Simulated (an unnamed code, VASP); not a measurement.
# Al16GaB15O47 (V_O-Ga_B): VASP beside the unnamed code

One calculation is typed for both programs; each brings its own data sets. How far apart do they land? The cell is taken from a series of runs on this material, whose earlier steps may have relaxed, scaled, displaced or heated it; both programs get it as it stands.

Calculated with the unnamed code; plane waves, with VASP 6.6.1 beside it; HSE06.

## Step 1: Starting point

The cell holds 79 atoms: 16 Al, 15 B, 47 O and 1 Ga. Cell: a = 10.516 Å, b = 10.516 Å, c = 10.516 Å, α = 50.4°, β = 50.4°, γ = 50.4°. It derives from AlBO3 (AlBO3 (R-3c)). Nearest the centre at fractional (0.625, 0.548, 0.202): Ga79 at 1.24 Å, O78 at 1.99 Å, O45 at 2.05 Å, O70 at 2.43 Å, O71 at 2.51 Å, O47 at 2.53 Å, Al10 at 2.61 Å, Al15 at 2.66 Å. The cell carries charge +3.

Coordinates:

```xyz
79
Lattice="4.4753 2.5838 9.1583 -4.4753 2.5838 9.1583 0.0000 -5.1676 9.1583" Properties=species:S:1:pos:R:3 pbc="T T T"
Al   -4.4544   -2.5596   18.2882
Al   -0.0140   -0.0451    6.8984
Al   -4.4729    0.0073   13.7293
Al   -0.0085   -2.5693   11.3890
Al   -2.1248   -3.7613   13.6554
Al   -2.2675    1.2615   11.3402
Al   -2.1900   -1.3320    9.1525
Al   -2.2753   -1.3104   16.1017
Al    2.0279   -3.7350   13.7315
Al    2.4575    1.2871   11.2387
Al   -2.2396    1.2604   18.3281
Al    2.2503   -1.3054   16.0751
Al    0.0204    2.5604    9.2003
Al    0.0020    2.5831   16.2610
Al   -0.0911   -0.3056   13.8737
Al    0.0510    0.0018   20.6214
B    -0.0169    0.0030    3.3962
B     0.0378    0.0014   10.3274
B     0.0017   -2.5873    8.0066
B    -0.0429   -2.6490   15.0101
B    -2.2071    1.2805    8.0235
B    -2.2720    1.3051   14.8190
B    -2.2245   -1.2230   12.5736
B    -2.2489   -1.3019   19.4920
B     2.2207    1.2774    8.0085
B     2.2211    1.2246   14.8068
B     2.2325   -1.2414   12.5782
B     2.2478   -1.3029   19.4648
B     0.0646    2.5254   19.4140
B     0.0098   -0.0302   17.2013
B     0.0229    0.0259   24.0282
O    -1.5571    0.0734    7.9889
O     0.8515    1.2696    8.0214
O    -0.7051    1.3343    5.7423
O     1.5525   -0.0819    5.6869
O    -0.8958   -1.3155    5.7079
O     0.6962   -1.4037    8.0083
O    -1.4904   -2.3873   12.5872
O     0.8489   -1.2368   12.6004
O    -0.6515   -1.1845   10.2878
O     1.5602   -2.6860   10.3113
O    -0.8520   -3.8866   10.2870
O     0.6071   -3.9331   12.5827
O    -3.7753    1.4114   12.5633
O    -1.5956    2.6418   12.5307
O    -2.9362    2.6789   10.2811
O    -0.6333    1.1994   10.3936
O    -3.0419   -0.0469   10.2688
O    -1.5036   -0.0344   12.6134
O    -3.7899   -1.1969   17.1725
O    -1.3644   -0.0062   17.1826
O    -2.9082    0.1116   14.8854
O    -0.7551   -1.4716   15.0099
O    -3.0922   -2.5865   14.8982
O    -1.5309   -2.6987   17.2226
O     3.0838    2.5607   12.5341
O     1.5805    2.6494   10.3137
O     3.8913    1.1595   10.2025
O     1.4183    0.0087   10.3255
O     2.8946   -0.0319   12.5550
O     0.6991   -1.2120   17.2103
O     3.1029   -0.0109   17.1560
O     1.4997    0.0600   14.8373
O     3.7786   -1.4010   14.8795
O     1.3243   -2.5689   14.9381
O     2.9388   -2.7179   17.1439
O    -1.5675    2.6553   17.1712
O     0.8861    3.8783   17.1607
O    -0.6907    3.9494   14.8366
O     1.4798    2.4256   14.6954
O    -0.8292    1.3192   14.7049
O     0.7052    1.1672   17.1622
O    -1.5728    0.1389   21.7827
O     0.8815    1.3561   21.7417
O    -0.6610    1.3679   19.4588
O     1.5675   -0.1119   19.4493
O    -0.8668   -1.3397   19.5861
O     0.8573   -1.2619   21.7363
Ga   -0.0361    2.7120   13.5291
```

## Step 2: unnamed code: single point, HSE06

The unnamed code runs on its default PAW (the set named soft_2) files.

With cell and atoms fixed, the geometry can't cause a difference; cores, projectors, grids and the points listed under the comparison can.

input.yaml

```yaml
crystal:
  checkpoint: "../qp3_M1.hrelax.run"
  host: checkpoint
total_charge: 3
basis:
  ecutwfc: 420
  xc_grid: 2
hamiltonian:
  xc: hse06
kpoints:
  mp_grid: { grid: [1, 1, 1] }
magnetization:
  spin_polarized: true
  initial_magnetization: 1
  spin_locking: { lock_magnetization: hard }
scf:
  occupations: { method: fixed }
  max_iter: 60
output:
  forces: true
  charged_corrections:
    epsilon: [3.35, 3.35, 3.06]
    static_epsilon: [8.63, 8.63, 8.51]
    defect_position: [0.625, 0.548024, 0.201976]
  eigenvalues: true
  eigenstates: { localisation: true }
  efg: {}
checkpoint:
  read: "../qp3_M1.hrelax.run"
  write: "../qp3_M1.hyb.run"
  compress: false
  write_wavefunctions: false
  write_every: 100000
```

Started as:

```console
> dft run input.yaml --threads 32 --pin off --max-ram 84787MiB --backend cuda --events-out ev --progress --plain --runs-dir out --max-vram 78GiB
```

Numbers of over 12 decimals in the logs are rounded to 6 here.

Output:

```text
crystal.checkpoint: the structure is that of <dir>, a `relax` run, at its step 7: its result, under hse06 at a charge of 3 e; 79 atoms read, 0 with a starting moment; crystal.structure_sha256 for this input is
exact exchange: scf.exx.singularity resolves to wigner_seitz, which cuts the screened interaction at the faces of the exchange supercell's Wigner-Seitz cell, so that each pair interacts once, at the shortest of its separations (the periodic images that this leaves out come, for a point-like exchange hole, to about 0.025 eV on a filled level). The cut falls within the interaction's reach, and what an exchange supercel
Engine: dft, aarch64-unknown-linux-gnu
Pseudopotentials: kind: paw
Pseudopotential: Al, paw, valence charge 3, recommended cutoff 420 eV (normal), Al.paw
Pseudopotential: B, paw, valence charge 3, recommended cutoff 420 eV (normal), B.paw
Pseudopotential: O, paw, valence charge 6, recommended cutoff 420 eV (normal), O.paw
Pseudopotential: Ga, paw, valence charge 13, recommended cutoff 420 eV (normal), Ga.paw
Functional definition: HSE06
  parameter a = 0.25
  parameter omega = 0.11/bohr
  exchange = pbe_x - a*pbe_x_sr(omega) + a*exact_x_sr(omega)
  correlation = pbe_c
davidson cushion auto → on  (no smearing: the cushion is to keep the highest requested band from converging to the state above it; pin scf.eigensolver.cushion to override)
device memory: the entry about to start is reckoned to put 5.5 GiB on a device that reports 167.5 GiB free (of which the cap on the GPU budget leaves the run 78.0 GiB)
GPU FFT provider: cuFFT
GPU libraries: cuBLAS 13.8.1, cuFFT 12.4.0, cuSOLVER 12.3.2
GPU matrix products: emulated (plane waves: as basis.precision tells), large ones in fixed point in workspaces of 1.00 GiB
Crystal: 79 atoms, lattice volume = 635.403 Å³
Basis set: ecut = 420 eV, 12439 PW (Γ), exchange–correlation on 144×144×144 points (8 copies of the dense FFT grid, shifted against one another)
Bands: 272, of which v1, the nominal top of the filled ones, is band 193 counted from 1 (192 counted from 0)
Symmetry: 1 space group operations
Space group: P1 (ITA 1), of the structure as read, at distance tolerance 8.6e-5 Å
Magnetic group: BNS 1.1 (UNI 1), of the structure as read, at distance tolerance 8.6e-5 Å
k-points: 1
Non-local potential: Al, projectors of the file, l = 0: 2, l = 1: 2, l = 2: 1
Non-local potential: B, projectors of the file, l = 0: 2, l = 1: 2, l = 2: 1
Non-local potential: O, projectors of the file, l = 0: 2, l = 1: 2, l = 2: 1
Non-local potential: Ga, projectors of the file, l = 0: 2, l = 1: 2, l = 2: 3, l = 3: 1
PAW form: soft (Blöchl's): semilocal exchange-correlation on the pseudo side does not see the compensation charge
PAW frozen core: Al, regenerated for the run's functional, and the local potential with it (the file was generated under x = pbe(κ = 0.804, μ = 0.219515), c = pbe(β = 0.066725))
PAW frozen core: B, regenerated for the run's functional, and the local potential with it (the file was generated under x = pbe(κ = 0.804, μ = 0.219515), c = pbe(β = 0.066725))
PAW frozen core: O, regenerated for the run's functional, and the local potential with it (the file was generated under x = pbe(κ = 0.804, μ = 0.219515), c = pbe(β = 0.066725))
PAW frozen core: Ga, regenerated for the run's functional, and the local potential with it (the file was generated under x = pbe(κ = 0.804, μ = 0.219515), c = pbe(β = 0.066725))
PAW one-centre angular grid: Al, 110 points (default); XC on 64 Gauss nodes
PAW one-centre angular grid: B, 110 points (default); XC on 64 Gauss nodes
PAW one-centre angular grid: O, 110 points (default); XC on 96 Gauss nodes
PAW one-centre angular grid: Ga, 590 points (default); XC on 64 Gauss nodes
Initial density: read from a saved state, or passed on in memory by an earlier SCF of this step, an earlier step, the calling program or the single point that the run made first
Stability of the state it starts from, as read at its close in the collinear treatment: not read, because the functional holds exact exchange (a hybrid, or Hartree-Fock), whose exchange loop this test does not read (fock_operator); its run was given moments
Starting moments: Σ|m| = 1 μB on 79 of 79 sites; this step starts from the density that it was given
Initial wavefunctions: those read from a saved state, or passed on in memory by an earlier step or the calling program
GPU buffer pool allocated for 373248 grid points (all kernels)
GPU transforms: local potential and band sums: pruned to the plane-wave sphere, on 72×72×72
Functional: x = pbe(κ = 0.804, μ = 0.219515) + 0.25 (exact − pbe) at short range (hse, ω = 0.207870 Å⁻¹), c = pbe(β = 0.066725); HSE06 as pw.x's `hse` composes it (authors' and Libxc's form: `xc: wpbeh`)
Exchange kernel: α = 0.2500, screened, ω = 0.2079 Å⁻¹, Wigner–Seitz truncation, v(0) = 832.2294 eV·Å³, q-mesh 1×1×1, nearest image of the exchange supercell L = 8.95 Å, pair-density grid 45×45×45, without the augmentation charges, whose exchange is taken in its separable form (sized by the pseudopotential files, 50×50×72 at the most), smooth part of the exact exchange by density-matrix convolution of real orbitals (p
Frozen-core exchange: fock
[...]
hybrid outer 1: dexx = +2.569e-10 eV, tail = 7.37e-9 eV
GPU FFT provider: cuFFT
GPU libraries: cuBLAS 13.8.1, cuFFT 12.4.0, cuSOLVER 12.3.2
GPU matrix products: emulated (plane waves: as basis.precision tells), large ones in fixed point in workspaces of 1.00 GiB
Initial density: handed on by an earlier stage of this run
Initial wavefunctions: those handed on with the density
GPU buffer pool allocated for 373248 grid points (all kernels)
GPU transforms: local potential and band sums: pruned to the plane-wave sphere, on 72×72×72
Exchange kernel: α = 0.2500, screened, ω = 0.2079 Å⁻¹, Wigner–Seitz truncation, v(0) = 832.2294 eV·Å³, q-mesh 1×1×1, nearest image of the exchange supercell L = 8.95 Å, pair-density grid 45×45×45, without the augmentation charges, whose exchange is taken in its separable form (sized by the pseudopotential files, 50×50×72 at the most), smooth part of the exact exchange by density-matrix convolution of real orbitals (p
Frozen-core exchange: fock
SCF iter   1: F=—  HF=-41512.335404 eV  |Δ(HF+E_count)|=         —  Δρ=8.73e-7 (↑5.00e-7 ↓8.73e-7)  dr2=1.44e-9  dr2_m=2.14e-9  M=1.000 μB ∫|m|=1.153 μB  Hψ=1230
SCF iter   2: F=—  HF=-41512.335404 eV  |Δ(HF+E_count)|=  1.31e-10  Δρ=6.42e-7 (↑3.81e-7 ↓6.42e-7)  dr2=6.06e-10  dr2_m=1.23e-9  M=1.000 μB ∫|m|=1.153 μB sched 1.00e-12)  Hψ=1256
SCF iter   3: F=-41512.335404 eV  HF=-41512.335404 eV  |Δ(HF+E_count)|=  5.38e-10  Δρ=1.72e-7 (↑5.75e-8 ↓1.72e-7)  dr2=2.26e-10  dr2_m=5.20e-11  M=1.000 μB ∫|m|=1.153 μB sched 1.00e-12)  Hψ=1258
SCF 2 converged in 3 iterations: F = -41512.335404 eV  dr2 = 2.26e-10
  Residual-converged pass: ⟨swp⟩=2.0  Hψ=1039  notcnv=0  max |occ|·‖R‖ = 2.4e-7 eV (tolerance 2.7e-7 eV)  dr2=2.30e-10  dr2_m=5.41e-11  dr2_onsite=1.59e-11  max |Δocc| = 0.0e0
hybrid outer 2: dexx = +2.923e-10 eV, tail = 5.88e-10 eV, Δε = 4.85e-6 eV (about 6.11e-6 eV left of the loop's levels), ΔF = 9.25e-5 eV/Å (tail 4.25e-4)
this state was not tested for a lower state beside it, because the functional holds exact exchange (a hybrid, or Hartree-Fock), whose exchange loop this test does not read (fock_operator); the stability check (scf.self_checks: high) cannot read this state: a pseudopotential is PAW: the check reads norm-conserving sets alone
hybrid SCF converged: 2 outer / 5 inner (+0 warm-up), last move |dexx| = 2.92e-10 eV, tail = 5.88e-10 eV
Magnetization: 1.0000 μB (193.0000 up, 192.0000 down)
Absolute magnetization: 1.1541 μB (∫|ρ↑−ρ↓|, with the PAW one-centre terms)
Spin contamination: 0.0059 ħ² per cell (⟨S²⟩ above its minimum at these occupations)
Per-site moments (μB) at R_I (Å): [(-0.000113454, 0.776522), (0.000183076, 0.780738), (-0.000555678, 0.567217), (-9.126258344415073e-5, 0.566039), (1.1723032998232659e-5, 0.565750), (0.000593301, 0.564835), (-1.4406523863808734e-5, 0.561562), (0.010660, 0.562070), (-1.4414430311361697e-5
Free energy (F): -41512.335404 eV
Frozen-core exchange: fock
Harris-Foulkes:  -41512.335404 eV  (|F-HF|=1.60e-10)
Internal energy: -41512.335404 eV  (E = F + TS)
E sigma→0 (E₀):  -41512.335404 eV
Fermi energy:    6.093821 (↑ 6.082698, ↓ 6.093821) eV
--- Per-component energies (eV) ---
  E_band       = -754.170469
  E_kinetic    = 9670.904809
  E_local      = -18771.512654  (includes V_loc(G=0)·N_el)
  E_nonlocal   = 2955.497389
  E_hartree    = 6961.949846
  E_xc         = -3755.608780
  E_vxc        = -4419.483150  (∫ρ·V_xc dr)
  E_exx        = -1124.942178  (= α·E_x^exact, valence–valence)
  E_paw        = -17913.630870  (= ΣΔE_a)
  E_vpaw       = -1863.710832  (= ΣTr[D̂ρ^β])
  E_aug_tail   = 0.118655  (compensation charges beyond the density's cutoff)
  E_ewald      = -19533.064936
  E_core_change = -2.046685  (= ΣΔE_core)
  E_smearing   = -0.000000  (= −TS)
  E_closure    = 0.000000  (closes the sum)
  E_deformation_potential = 51.846711  (in the stress; not in F)
  Σ components = -41512.335404   (vs F -41512.335404, Δ=0.00e0)
--- Forces (eV/Å), atoms counted from 1 ---
  atom   1  Al     0.00497603     0.01263006     0.00697166
  atom   2  Al     0.00128818     0.00120437    -0.00636264
  atom   3  B      0.01987074    -0.00765856     0.00258118
  atom   4  B      0.00053600     0.01142182    -0.00070146
  atom   5  O     -0.00416958     0.00745145    -0.00328019
  atom   6  O      0.00212209    -0.00345103    -0.00512056
  [... 73 more lines of this table ...]
  max |Σ_I F_I| component: 1.59e-5 eV/Å
--- PAW observables at the nuclei: V_zz in 10²¹ V/m², potentials from the cell's mean, atoms counted from 1 ---
  atom   1  Al V_zz =    -0.577098   η = 0.8281   by run symmetry: allowed
            electrostatic potential = -1229.634502 V   contact ρ = 10065.348319 e/Å³   contact ρ_s (e/Å³): all electrons -0.004819, valence -0.004849
  atom   2  Al V_zz =    -0.700158   η = 0.5169   by run symmetry: allowed
            electrostatic potential = -1229.388153 V   contact ρ = 10065.300698 e/Å³   contact ρ_s (e/Å³): all electrons +0.003176, valence +0.002904
  atom   3  B  V_zz =    +3.076251   η = 0.0455   by run symmetry: allowed
            electrostatic potential = -324.567960 V   contact ρ = 485.255187 e/Å³   contact ρ_s (e/Å³): all electrons -0.010464, valence -0.011156
  [... 152 more lines of this table ...]
--- Charged-cell corrections in eV (Makov–Payne, q = +3.000 e, ε = [3.350, 3.350, 3.060] of the electrons, [8.630, 8.630, 8.510] with the ions) ---
  F (periodic)     = -41512.335404  (uncorrected; the corrections below are reported, never added to it)
  E_corr1          = +6.605712  (monopole, q²α_M/2ε̄L, of the cell on which ε is isotropic)
  F Makov-Payne    = n/a  (the rows are of the electrons' constant alone; dft place-levels tells what screens the charge)
  no potential alignment in this run, which stands beside a crystal: run the host's input off dft write-host-input, and read the two finished runs by dft place-levels (neither reads a slab, a wire or a sheet, whose cell leaves a vacuum)
--- Band table (eV) ---
  k-point 0 ↑: bands = ["-16.1305", "-15.4370", "-15.3496", "-15.2116", "-15.0836", "-15.0259", "-14.9423", "-14.8016", "-14.7465", "-14.7235", "-14.6482", "-14.5890", "-14.4610", "-14.3634", "-14.289
  k-point 0 ↓: bands = ["-16.0702", "-15.4181", "-15.2440", "-15.1212", "-15.0741", "-15.0121", "-14.7921", "-14.7680", "-14.7339", "-14.6460", "-14.6282", "-14.5645", "-14.3585", "-14.2722", "-14.260
```

Run time: 12 s. Hardware: 1 × NVIDIA GB200 (shared by up to 2 runs) with 32 threads of Arm Neoverse V2, shared host; peak memory 2.1 GiB.

[end of part 1 of 2]

[Lines on the potential files, build, host, timing and source positions are cut from VASP's logs without a mark.]

[Logs are printed without paths, hosts, clocks, repeated set-up lines and the standing remarks that a program may print on its own settings, such as how far it seeks lower states.]

[Hosts, paths, dates, database ids (printed as entryN), source tags and the programs' standing remarks are cut or masked in the printed files.]

[VASP runs that did not converge can be left out without a line of their own.]
